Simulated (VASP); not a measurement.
# SrMg (P-6m2) in VASP: a series of runs

SrMg is run at these levels: PBEsol; tasks: single point.

All numbers are computed with VASP 6.6.1; they aren't measurements. Logs are shortened: lines on timing, memory, paths and dates and some standing lists are left out, and cuts for length are marked.

### Step 1. The cell of the first run

It takes space group P-6m2 (No. 187, hexagonal). Conventional cell: a = 3.912 Å, b = 3.912 Å, c = 5.396 Å, α = 90.00°, β = 90.00°, γ = 120.00°. Within 4.6 Å of Sr (site symmetry -6m2) lie 6 Mg at 3.52 Å and 6 Sr at 3.91 Å. Mg (site symmetry -6m2) has 6 Sr at 3.52 Å and 6 Mg at 3.91 Å within 4.6 Å.

### Step 2. Single point, PBEsol

INCAR

```
SYSTEM = SrMg
PREC     = Accurate       ! precision mode
ENCUT    = 520            ! plane-wave cutoff, eV
EDIFF    = 1E-7           ! SCF threshold, eV
ISMEAR   = -1             ! smearing method
SIGMA    = 0.05           ! smearing width, eV
LREAL    = .FALSE.        ! projectors in reciprocal space
LASPH    = .TRUE.         ! aspherical terms in the spheres
NELM     = 60             ! most SCF steps
ALGO     = Normal         ! electronic algorithm
ISIF     = 2              ! what is computed and relaxed
LWAVE    = .FALSE.        ! write WAVECAR
LCHARG   = .TRUE.         ! write CHGCAR
GGA      = PS             ! functional
LELF     = .TRUE.         ! ELF
LVHAR    = .TRUE.       
NBANDS   = 13             ! bands
```

KPOINTS

```
regular mesh
0
G
  8 8 5
  0 0 0
```

POSCAR

```
SrMg
1.0
    3.9118485651      0.0000000000      0.0000000000
   -1.9559242826      3.3877602271      0.0000000000
    0.0000000000      0.0000000000      5.3964870565
Sr Mg
1 1
Direct
    0.0000000000      0.0000000000      0.0000000000
    0.6666666667      0.3333333333      0.5000000000
```

Potentials or basis: VASP PAW PBE potentials, release 64 (Sr_sv, Mg).

The run is started by

```
$ cat potpaw_PBE.64/Sr_sv/POTCAR potpaw_PBE.64/Mg/POTCAR > POTCAR
$ mpirun -np 1 vasp_std > vasp.out
```

OUTCAR:

```text
SYSTEM = SrMg
   PREC = Accurate
   ENCUT = 520
   EDIFF = 1E-7
   ISMEAR = -1
   LREAL = .FALSE.
   LASPH = .TRUE.
   NELM = 60
   ISIF = 2
   GGA = PS

 ion  position               nearest neighbor table
   1  0.000  0.000  0.000-   2 3.52   2 3.52   2 3.52   2 3.52   2 3.52   2 3.52
   2  0.667  0.333  0.500-   1 3.52   1 3.52   1 3.52   1 3.52   1 3.52   1 3.52

  LATTYP: Found a hexagonal cell.
 ALAT       =     3.9118485651
 C/A-ratio  =     1.3795235083

  Lattice vectors:

 A1 = (   3.9118485651,   0.0000000000,   0.0000000000)
 A2 = (  -1.9559242826,   3.3877602271,   0.0000000000)
 A3 = (   0.0000000000,   0.0000000000,   5.3964870565)

Analysis of symmetry for initial positions (statically):
=====================================================================
 Subroutine PRICEL returns:
 Original cell was already a primitive cell.

 Routine SETGRP: Setting up the symmetry group for a
 hexagonal supercell.

 Subroutine GETGRP returns: Found 12 space group operations
 (whereof 12 operations were pure point group operations)
 out of a pool of 24 trial point group operations.

The static configuration has the point symmetry D_3h.

Analysis of symmetry for dynamics (positions and initial velocities):
=====================================================================
 Subroutine PRICEL returns:
 Original cell was already a primitive cell.

 Routine SETGRP: Setting up the symmetry group for a
 hexagonal supercell.

 Subroutine GETGRP returns: Found 12 space group operations
 (whereof 12 operations were pure point group operations)
 out of a pool of 24 trial point group operations.

The dynamic configuration has the point symmetry D_3h.

 Subroutine INISYM returns: Found 12 space group operations
 (whereof 12 operations are pure point group operations),
 and found     1 'primitive' translations

----------------------------------------------------------------------------------------

                                     Primitive cell

  volume of cell :      71.5164

  direct lattice vectors                    reciprocal lattice vectors
     3.911848565  0.000000000  0.000000000     0.255633618  0.147590138  0.000000000
    -1.955924283  3.387760227  0.000000000     0.000000000  0.295180276  0.000000000
     0.000000000  0.000000000  5.396487056     0.000000000  0.000000000  0.185305735

  length of vectors
     3.911848565  3.911848560  5.396487056     0.295180276  0.295180276  0.185305735

  position of ions in fractional coordinates (direct lattice)
     0.000000000  0.000000000  0.000000000
     0.666666667  0.333333333  0.500000000

  ion indices of the primitive-cell ions
   primitive index   ion index
                 1           1
                 2           2

----------------------------------------------------------------------------------------

 KPOINTS: regular mesh

Automatic generation of k-mesh.
 Grid dimensions read from file:
 generate k-points for:    8    8    5

 Generating k-lattice:

  Cartesian coordinates                     Fractional coordinates (reciprocal lattice)
     0.031954202  0.018448767  0.000000000     0.125000000  0.000000000  0.000000000
     0.000000000  0.036897535  0.000000000     0.000000000  0.125000000  0.000000000
     0.000000000  0.000000000  0.037061147     0.000000000  0.000000000  0.200000000

  Length of vectors
     0.036897534  0.036897535  0.037061147

  Shift w.r.t. Gamma in fractional coordinates (k-lattice)
     0.000000000  0.000000000  0.000000000

 Subroutine IBZKPT returns following result:
 ===========================================

 Found     30 irreducible k-points:

 Following reciprocal coordinates:
            Coordinates               Weight
  0.000000  0.000000  0.000000      1.000000
  0.125000  0.000000  0.000000      6.000000
  0.250000  0.000000  0.000000      6.000000
  0.375000 -0.000000  0.000000      6.000000
  0.500000  0.000000  0.000000      3.000000
  0.125000  0.125000  0.000000      6.000000
[... 16 lines left out ...]
  0.250000  0.000000  0.400000     12.000000
  0.375000 -0.000000  0.400000     12.000000
 [... further k-points ...]
   k-points           NKPTS =     30   k-points in BZ     NKDIM =     30   number of bands    NBANDS=     13
   number of dos      NEDOS =    301   number of ions     NIONS =      2
   total plane-waves  NPLWV =  36000
   dimension x,y,z NGX =    30 NGY =   30 NGZ =   40
   dimension x,y,z NGXF=    60 NGYF=   60 NGZF=   80
   ions per type =               1   1
   NGX,Y,Z   is equivalent  to a cutoff of  12.75, 12.75, 12.32 a.u.
   NGXF,Y,Z  is equivalent  to a cutoff of  25.50, 25.50, 24.65 a.u.
 SYSTEM =  SrMg
   PREC   = accura    normal or accurate (medium, high low for compatibility)
   ISTART =      0    job   : 0-new  1-cont  2-samecut
   ICHARG =      2    charge: 1-file 2-atom 10-const
   ISPIN  =      1    spin polarized calculation?
   LNONCOLLINEAR =      F non collinear calculations
   LSORBIT =      F    spin-orbit coupling
   LASPH  =      T    aspherical Exc in radial PAW
   ENCUT  =  520.0 eV  38.22 Ry    6.18 a.u.   7.27  7.27 10.03*2*pi/ulx,y,z
   NELM   =     60;   NELMIN=  2; NELMDL= -5     # of ELM steps
   EDIFF  = 0.1E-06   stopping-criterion for ELM
   LREAL  =      F    real-space projection
   EDIFFG = 0.1E-05   stopping-criterion for IOM
   NSW    =      0    number of steps for IOM
   IBRION =     -1    ionic relax: 0-MD 1-quasi-New 2-CG
   NFREE  =      0    steps in history (QN), initial steepest desc. (CG)
   ISIF   =      2    stress and relaxation
   ISYM   =      2    0-nonsym 1-usesym 2-fastsym
   POTIM  = 0.5000    time-step for ionic-motion
   TEBEG  =    0.0;   TEEND  =   0.0 temperature during run
   PSTRESS=    0.0 pullay stress
   NELECT =      12.0000    total number of electrons
   NUPDOWN=      -1.0000    fix difference up-down
   EMIN   =  10.00;   EMAX   =-10.00  energy-range for DOS
   EFERMI =   0.00;   METHOD = LEGACY
   ISMEAR =    -1;   SIGMA  =   0.05  broadening in eV -4-tet -1-fermi 0-gaus
   EFERMI_NEDOS =   21; number of points for ismear=-14 and -15
   IALGO  =     38    algorithm
   IMIX   =      4    mixing-type and parameters
     AMIX     =   0.40;   BMIX     =  1.00
     AMIX_MAG =   1.60;   BMIX_MAG =  1.00
  volume/ion in A,a.u.               =      35.76       241.31
  Fermi-wavevector in a.u.,A,eV,Ry     =   0.902956  1.706340 11.093234  0.815330
  Thomas-Fermi vector in A             =   2.026223
   LORBIT       =      0    0 simple, 1 ext, 2 COOP (PROOUT), +10 PAW based schemes
   GGA     = PS    functional components
   LHFCALC =     F    Hartree Fock is set to
   AEXX    =    0.0000 exact exchange contribution
   IVDW    =     0    specifies the selected vdW correction
   LEPSILON=     F    determine dielectric tensor
   LRPA    =     F    only Hartree local field effects (RPA)
 non-spin polarized calculation
  energy-cutoff  :      520.00
  volume of cell :       71.52
 maximum number of plane-waves:      1947
 NGX is ok and might be reduce to    30
   NGX = 15   NGY = 15   NGZ = 21

 number of electron      12.0000000 magnetization

 Free energy of the ion-electron system (eV)
  ---------------------------------------------------
  ext. energy  EPLUGINS =         0.00000000
  ---------------------------------------------------
  free energy    TOTEN  =        -3.30757541 eV

  energy without entropy =       -3.29481859  energy(sigma->0) =       -3.30119700

 E-fermi :   2.0678     XC(G=0):  -8.0788

 val. band max:        2.0388579247   @ k =   0.3750   0.1250   0.4000
 cond. band min:       2.1355333090   @ k =   0.2500   0.2500   0.2000
 fundamental gap:      0.0966753843
 Fermi energy:         2.0677733896

 k-point     1 :       0.0000    0.0000    0.0000
  band No.  band energies     occupation
      1     -33.9261      2.00000
      2     -16.0070      2.00000
      3     -15.7963      2.00000
      4     -15.7963      2.00000
      5      -2.9541      2.00000
      6       1.4881      1.99998
      7       2.5683      0.00009
      8       4.7135      0.00000
      9       4.7135      0.00000
     10       6.6398      0.00000
     11       6.6398      0.00000
     12       8.3988      0.00000
     13       9.3571      0.00000

 k-point     2 :       0.1250    0.0000    0.0000
  band No.  band energies     occupation
      1     -33.9215      2.00000
      2     -15.9981      2.00000
      3     -15.8537      2.00000
      4     -15.8092      2.00000
      5      -2.7166      2.00000
      6       1.7494      1.99657
      7       2.5113      0.00028
      8       4.1425      0.00000
      9       4.9635      0.00000
     10       6.4685      0.00000
     11       6.6430      0.00000
     12       7.5670      0.00000
     13       8.9653      0.00000

 k-point     3 :       0.2500    0.0000    0.0000
  band No.  band energies     occupation
      1     -33.9104      2.00000
      2     -15.9887      2.00000
      3     -15.9766      2.00000
      4     -15.8400      2.00000
      5      -2.0402      2.00000
      6       2.3494      0.00713
      7       2.3909      0.00312
      8       3.1034      0.00000
      9       5.6323      0.00000
     10       6.0161      0.00000
     11       6.1108      0.00000
     12       6.5141      0.00000
     13       8.2109      0.00000
[... 305 lines left out ...]
 k-point    23 :       0.2500    0.0000    0.4000
  band No.  band energies     occupation
      1     -33.9102      2.00000
      2     -15.9887      2.00000
      3     -15.9871      2.00000
      4     -15.8396      2.00000
      5      -1.3095      2.00000
      6       0.2559      2.00000
      7       3.4566      0.00000
      8       3.7386      0.00000
      9       4.8876      0.00000
     10       5.2950      0.00000
     11       5.9305      0.00000
     12       7.4680      0.00000
     13       8.9162      0.00000

 k-point    24 :       0.3750   -0.0000    0.4000
  band No.  band energies     occupation
      1     -33.8991      2.00000
      2     -16.1173      2.00000
      3     -15.9651      2.00000
      4     -15.8700      2.00000
      5      -0.5281      2.00000
      6       1.0577      2.00000
      7       2.3673      0.00499
      8       2.9982      0.00000
      9       4.9024      0.00000
     10       5.0572      0.00000
     11       7.0693      0.00000
     12       7.1203      0.00000
     13       8.1305      0.00000

 [... further k-points ...]

------------------------ aborting loop because EDIFF is reached ----------------------------------------

  FORCE on cell =-STRESS in cart. coord.  units (eV):
  Direction    XX          YY          ZZ          XY          YZ          ZX
  --------------------------------------------------------------------------------------
  -------------------------------------------------------------------------------------
  Total        0.5058540      0.5058540      0.7982974     -0.0000000      0.0000000      0.0000000
  in kB       11.3326092     11.3326092     17.8841974     -0.0000000      0.0000000      0.0000000
  external PRESSURE =      13.5164719 kB  Pullay stress =       0.0000000 kB

 VOLUME and BASIS-vectors are now :
 -----------------------------------------------------------------------------
  energy-cutoff  :      520.00
  volume of cell :       71.52
      direct lattice vectors                 reciprocal lattice vectors
     3.911848565  0.000000000  0.000000000     0.255633618  0.147590138  0.000000000
    -1.955924283  3.387760227  0.000000000     0.000000000  0.295180276  0.000000000
     0.000000000  0.000000000  5.396487056     0.000000000  0.000000000  0.185305735

 POSITION                                       TOTAL-FORCE (eV/Angst)
 -----------------------------------------------------------------------------------
      0.00000      0.00000      0.00000        -0.000000      0.000000      0.000000
      1.95592      1.12925      2.69824         0.000000     -0.000000      0.000000
 -----------------------------------------------------------------------------------
    total drift:                                0.000000     -0.000000     -0.000000

  FREE ENERGIE OF THE ION-ELECTRON SYSTEM (eV)
  ---------------------------------------------------
  free  energy   TOTEN  =        -3.3075754082 eV

  energy  without entropy=       -3.2948185932  energy(sigma->0) =       -3.30119700
```

It took 59 s on 1 thread of AMD EPYC 7R13 (Zen 3), shared host; peak memory 0.16 GiB.

What came out:

```yaml
Free_energy: -3.3076 eV
Pressure: 1.4 GPa
Band_gap_on_the_k_mesh: zero (band 6 reaches 2.37 eV, above the bottom of band 7 at 1.89 eV)
```

Levels at points of the mesh, in eV from the Fermi level:
```tsv
k point	band 3	band 4	band 5	band 6	band 7	band 8	band 9	band 10
(0.00, 0.00, 0.00)	-17.86	-17.86	-5.02	-0.58	0.50	2.65	2.65	4.57
(0.50, 0.00, 0.00)	-18.01	-17.95	-2.09	-1.35	0.19	0.62	3.63	3.98
```

Caveat: the PAW data sets were made with another functional, which shifts forces and pressure a little.

### Step 3. Single point, PBEsol

This run uses another cell than the first one, of 36.75 Å³/atom, 1.028 times its volume.

INCAR

```
PREC = Accurate
ENCUT = 520
EDIFF = 1E-7
ISMEAR = -1
SIGMA = 0.05
LREAL = F
LASPH = T
NELM = 60
ALGO = Normal
ISIF = 2
LWAVE = F
LCHARG = F
GGA = PS
NBANDS = 13
```

KPOINTS

```
regular mesh
0
Gamma
  8 8 5
```

POSCAR

```
SrMg
1.0
    3.9477390889      0.0000000000      0.0000000000
   -1.9738695444      3.4188423323      0.0000000000
    0.0000000000      0.0000000000      5.4459988777
Sr Mg
1 1
Direct
    0.0000000000      0.0000000000      0.0000000000
    0.6666666667      0.3333333333      0.5000000000
```

Potentials or basis: VASP PAW PBE potentials, release 64 (Sr_sv, Mg).

The run is started by

```
$ cat potpaw_PBE.64/Sr_sv/POTCAR potpaw_PBE.64/Mg/POTCAR > POTCAR
$ mpirun -np 1 vasp_std > vasp.out
```

Wall time 70 s (1 thread of AMD EPYC 7R13 (Zen 3), shared host); peak memory 0.16 GiB.

It converged, with:

```yaml
Free_energy: -3.3207 eV
Pressure: 0.8 GPa
Band_gap_on_the_k_mesh: zero (band 6 reaches 2.27 eV, above the bottom of band 7 at 1.78 eV)
```

Stress tensor (GPa, compression positive):
```
0.62 0.00 0.00
0.00 0.62 0.00
0.00 0.00 1.06
```

Levels at points of the mesh, in eV from the Fermi level:
```csv
k point,band 3,band 4,band 5,band 6,band 7,band 8,band 9,band 10
"(0.00, 0.00, 0.00)",-17.92,-17.92,-4.95,-0.56,0.47,2.62,2.62,4.50
"(0.50, 0.00, 0.00)",-18.06,-18.00,-2.07,-1.34,0.22,0.65,3.58,3.90
```

Caveat: the PAW data sets were made with another functional, which shifts forces and pressure a little.

### Step 4. Single point, PBEsol

This run uses another cell than the first one, of 37.74 Å³/atom, 1.056 times its volume.

INCAR

```
SYSTEM = SrMg
  ALGO = Normal
  EDIFF = 1E-6
  ENCUT = 520
  GGA = PS
  ISIF = 2
  ISMEAR = -1
  LASPH = .True.
  LCHARG = .False.
  LREAL = .False.
  LWAVE = .False.
  NBANDS = 13
  NELM = 100
  PREC = Accurate
  SIGMA = 0.05
```

KPOINTS

```
k-points
0
Gamma
  8 8 5
  0 0 0
```

POSCAR

```
SrMg
1.0
    3.9829886245      0.0000000000      0.0000000000
   -1.9914943122      3.4493693256      0.0000000000
    0.0000000000      0.0000000000      5.4946264407
Sr Mg
1 1
Direct
    0.0000000000      0.0000000000      0.0000000000
    0.6666666667      0.3333333333      0.5000000000
```

The run is started by

```
$ cat potpaw_PBE.64/Sr_sv/POTCAR potpaw_PBE.64/Mg/POTCAR > POTCAR
$ mpirun -np 1 vasp_std > vasp.out
```

Wall time 52 s (1 thread of AMD EPYC 7R13 (Zen 3), shared host); peak memory 0.16 GiB.

Results (log left out):

- Free energy: -3.3269 eV
- Pressure: 0.2 GPa
- Band gap on the k mesh: zero (band 6 reaches 2.16 eV, above the bottom of band 7 at 1.67 eV)

Stress tensor (GPa, compression positive):
```
0.16 0.00 0.00
0.00 0.16 0.00
0.00 0.00 0.42
```

Levels at points of the mesh, in eV from the Fermi level:
```
           k point  band 4  band 5  band 6  band 7  band 8  band 9
(0.00, 0.00, 0.00)  -17.97   -4.88   -0.54    0.44    2.60    2.60
(0.50, 0.00, 0.00)  -18.05   -2.05   -1.33    0.24    0.68    3.54
```

Caveat: the PAW data sets were made with another functional, which shifts forces and pressure a little.

(Continued in part 2 of 2.)
